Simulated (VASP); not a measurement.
# Li3Mg (Pm-3m) in VASP: settings compared, part 2 of 2

VASP 6.6.1. Earlier steps stand in the parts before.

**3. Single point, PBEsol**

The input, INCAR:

```
ALGO = Normal
EDIFF = 1E-6
ENCUT = 520
GGA = PS
ISIF = 2
ISMEAR = -1
LASPH = True
LCHARG = False
LREAL = False
LWAVE = False
NBANDS = 14
NELM = 80
PREC = Accurate
SIGMA = 0.15
```

The input, KPOINTS:

```
k-points
0
Gamma
  7 7 7
```

The input, POSCAR:

```
Li3Mg
1.0
    4.3034419600      0.0000000000      0.0000000000
    0.0000000000      4.3034419600      0.0000000000
    0.0000000000      0.0000000000      4.3034419600
Li Mg
3 1
Direct
    0.5000000000      0.5000000000      0.0000000000
    0.5000000000      0.0000000000      0.5000000000
    0.0000000000      0.5000000000      0.5000000000
    0.0000000000      0.0000000000      0.0000000000
```

Potentials or basis: VASP PAW PBE potentials, release 64 (Li_sv, Mg).

The run is started by

```
$ cat potpaw_PBE.64/Li_sv/POTCAR potpaw_PBE.64/Mg/POTCAR > POTCAR
$ mpirun -np 1 vasp_std > vasp.out
```

OUTCAR:

```text
EDIFF = 1E-6
   ENCUT = 520
   GGA = PS
   ISIF = 2
   ISMEAR = -1
   LASPH = True
   LREAL = False
   NELM = 80
   PREC = Accurate

 ion  position               nearest neighbor table
   1  0.500  0.500  0.000-   4 3.04   4 3.04   4 3.04   4 3.04
   2  0.500  0.000  0.500-   4 3.04   4 3.04   4 3.04   4 3.04
   3  0.000  0.500  0.500-   4 3.04   4 3.04   4 3.04   4 3.04
   4  0.000  0.000  0.000-   1 3.04   2 3.04   3 3.04   2 3.04   3 3.04   1 3.04   3 3.04   3 3.04
                             1 3.04   2 3.04   2 3.04   1 3.04

  LATTYP: Found a simple cubic cell.
 ALAT       =     4.3034419600

  Lattice vectors:

 A1 = (   4.3034419600,   0.0000000000,   0.0000000000)
 A2 = (   0.0000000000,   4.3034419600,   0.0000000000)
 A3 = (   0.0000000000,   0.0000000000,   4.3034419600)

Analysis of symmetry for initial positions (statically):
=====================================================================
 Subroutine PRICEL returns:
 Original cell was already a primitive cell.

 Routine SETGRP: Setting up the symmetry group for a
 simple cubic supercell.
[... 182 lines left out ...]
      8       4.8835      0.00000
      9       5.0924      0.00000
     10       5.0924      0.00000
     11       9.4268      0.00000
     12       9.4268      0.00000
     13       9.4268      0.00000
     14       9.9122      0.00000
[... 309 lines left out ...]
      1     -44.4314      2.00000
      2     -44.4303      2.00000
      3     -44.4303      2.00000
      4      -0.1125      1.99977
      5       0.7027      1.94769
      6       0.7027      1.94769
      7       1.1163      1.40537
      8       2.0526      0.00916
      9       3.8446      0.00000
     10       3.8446      0.00000
     11       4.3295      0.00000
     12      13.1139      0.00000
     13      13.1147      0.00000
     14      13.1978      0.00000

------------------------ aborting loop because EDIFF is reached ----------------------------------------

  FORCE on cell =-STRESS in cart. coord.  units (eV):
  Direction    XX          YY          ZZ          XY          YZ          ZX
  --------------------------------------------------------------------------------------
  -------------------------------------------------------------------------------------
  Total        0.0214154      0.0214154      0.0214154     -0.0000000     -0.0000000     -0.0000000
  in kB        0.4305155      0.4305155      0.4305155     -0.0000000     -0.0000000     -0.0000000
  external PRESSURE =       0.4305155 kB  Pullay stress =       0.0000000 kB

 VOLUME and BASIS-vectors are now :
 -----------------------------------------------------------------------------
  energy-cutoff  :      520.00
  volume of cell :       79.70
      direct lattice vectors                 reciprocal lattice vectors
     4.303441960  0.000000000  0.000000000     0.232372136  0.000000000  0.000000000
     0.000000000  4.303441960  0.000000000     0.000000000  0.232372136  0.000000000
     0.000000000  0.000000000  4.303441960     0.000000000  0.000000000  0.232372136

 POSITION                                       TOTAL-FORCE (eV/Angst)
 -----------------------------------------------------------------------------------
      2.15172      2.15172      0.00000         0.000000      0.000000      0.000000
      2.15172      0.00000      2.15172         0.000000      0.000000      0.000000
      0.00000      2.15172      2.15172         0.000000      0.000000      0.000000
      0.00000      0.00000      0.00000         0.000000      0.000000      0.000000
 -----------------------------------------------------------------------------------
    total drift:                                0.000000     -0.000000     -0.000000

  FREE ENERGIE OF THE ION-ELECTRON SYSTEM (eV)
  ---------------------------------------------------
  free  energy   TOTEN  =        -7.7979736800 eV

  energy  without entropy=       -7.6546864638  energy(sigma->0) =       -7.72633007
```

OSZICAR:

```text
N       E                     dE             d eps       ncg     rms          rms(c)
DAV:   1     0.398940402674E+02    0.39894E+02   -0.49111E+03   560   0.682E+02
DAV:   2     0.193012328867E+01   -0.37964E+02   -0.36659E+02   644   0.175E+02
DAV:   3    -0.772922828844E+01   -0.96594E+01   -0.95307E+01  1090   0.424E+01
DAV:   4    -0.789472509483E+01   -0.16550E+00   -0.16536E+00   698   0.105E+01
DAV:   5    -0.789998512113E+01   -0.52600E-02   -0.52592E-02   896   0.144E+00    0.112E+00
DAV:   6    -0.782940100214E+01    0.70584E-01   -0.49711E-02   728   0.591E-01    0.662E-01
DAV:   7    -0.779923867737E+01    0.30162E-01   -0.58448E-02   740   0.628E-01    0.144E-01
DAV:   8    -0.779800056549E+01    0.12381E-02   -0.25242E-03   740   0.237E-01    0.192E-02
DAV:   9    -0.779797418516E+01    0.26380E-04   -0.17575E-04   818   0.666E-02    0.133E-02
DAV:  10    -0.779797368002E+01    0.50514E-06   -0.87107E-06   818   0.223E-02
   1 F= -.77979737E+01 E0= -.77263301E+01  d E =-.143287E+00
```

Run time: 5.6 s. Hardware: 1 thread of Intel Xeon 6975P-C (Granite Rapids), shared host; peak memory 0.17 GiB.

What came out:

```yaml
Free_energy: -7.7980 eV
Band_gap_on_the_k_mesh: none (metal or under the smearing width)
```

Caveat: the cutoff is under 1.25 times the usual one of these potentials, so pressure, stress and relaxed cells hold a basis-set (Pulay) error; the PAW data sets were made with another functional, which shifts forces and pressure a little.

**4. Single point, r2SCAN**

POSCAR is that of step 3.

The input, INCAR.step1:

```
  PREC = Accurate
  ENCUT = 520
  ISMEAR = -1
  SIGMA = 0.15
  LREAL = False
  LASPH = True
  NELM = 100
  NBANDS = 14
  GGA = PE
  ALGO = Normal
  EDIFF = 1E-4
  LWAVE = True
  LCHARG = False
```

The input, INCAR.step2:

```
  PREC = Accurate
  ENCUT = 520
  EDIFF = 1E-6
  ISMEAR = -1
  SIGMA = 0.15
  LREAL = False
  LASPH = True
  NELM = 100
  ALGO = Normal
  ISIF = 2
  LWAVE = False
  LCHARG = False
  METAGGA = R2SCAN
  LMIXTAU = True
  NBANDS = 14
  ISTART = 1
```

The input, KPOINTS:

```
regular mesh
0
Gamma
  7 7 7
```

The run is started by

```
$ cat potpaw_PBE.64/Li_sv/POTCAR potpaw_PBE.64/Mg/POTCAR > POTCAR
$ cp INCAR.step1 INCAR
$ mpirun -np 1 vasp_std > vasp.out
$ cp INCAR.step2 INCAR
$ mpirun -np 1 vasp_std > vasp.out
```

It took 29 s on 1 thread of Intel Xeon 6975P-C (Granite Rapids), shared host; peak memory 0.18 GiB.

It converged, with:

```
Free energy            : -11.4465 eV
Band gap on the k mesh : none (metal or under the smearing width)
```

Levels at points of the mesh, in eV from the Fermi level:
```
           k point  band 1  band 2  band 3  band 4  band 5  band 6  band 7  band 8  band 9  band 10
(0.00, 0.00, 0.00)  -47.81  -47.79  -47.79   -5.08    1.26    1.26    1.26    3.98    4.09     4.09
```

Caveat: the cutoff is under 1.25 times the usual one of these potentials, so pressure, stress and relaxed cells hold a basis-set (Pulay) error; the PAW data sets were made with another functional, which shifts forces and pressure a little.

**5. Overview**

| level | gap on the mesh (eV) |
| --- | --- |
| BLYP | none |
| PBEsol | none |
| r2SCAN | none |

Alike in all rows: task single point; potentials or basis VASP PAW PBE potentials, release 64 (Li_sv, Mg); no spin polarisation; cell as given; k mesh 7 × 7 × 7; cutoff (eV) 520; smearing fermi-dirac 0.15 eV.

Every run on the cell as given and a fine mesh finds a metal.

Caveats: the cutoff is under 1.25 times the usual one of these potentials, so pressure, stress and relaxed cells hold a basis-set (Pulay) error; the PAW data sets were made with another functional, which shifts forces and pressure a little.

Absolute energies hang on the potentials; compare differences alone.
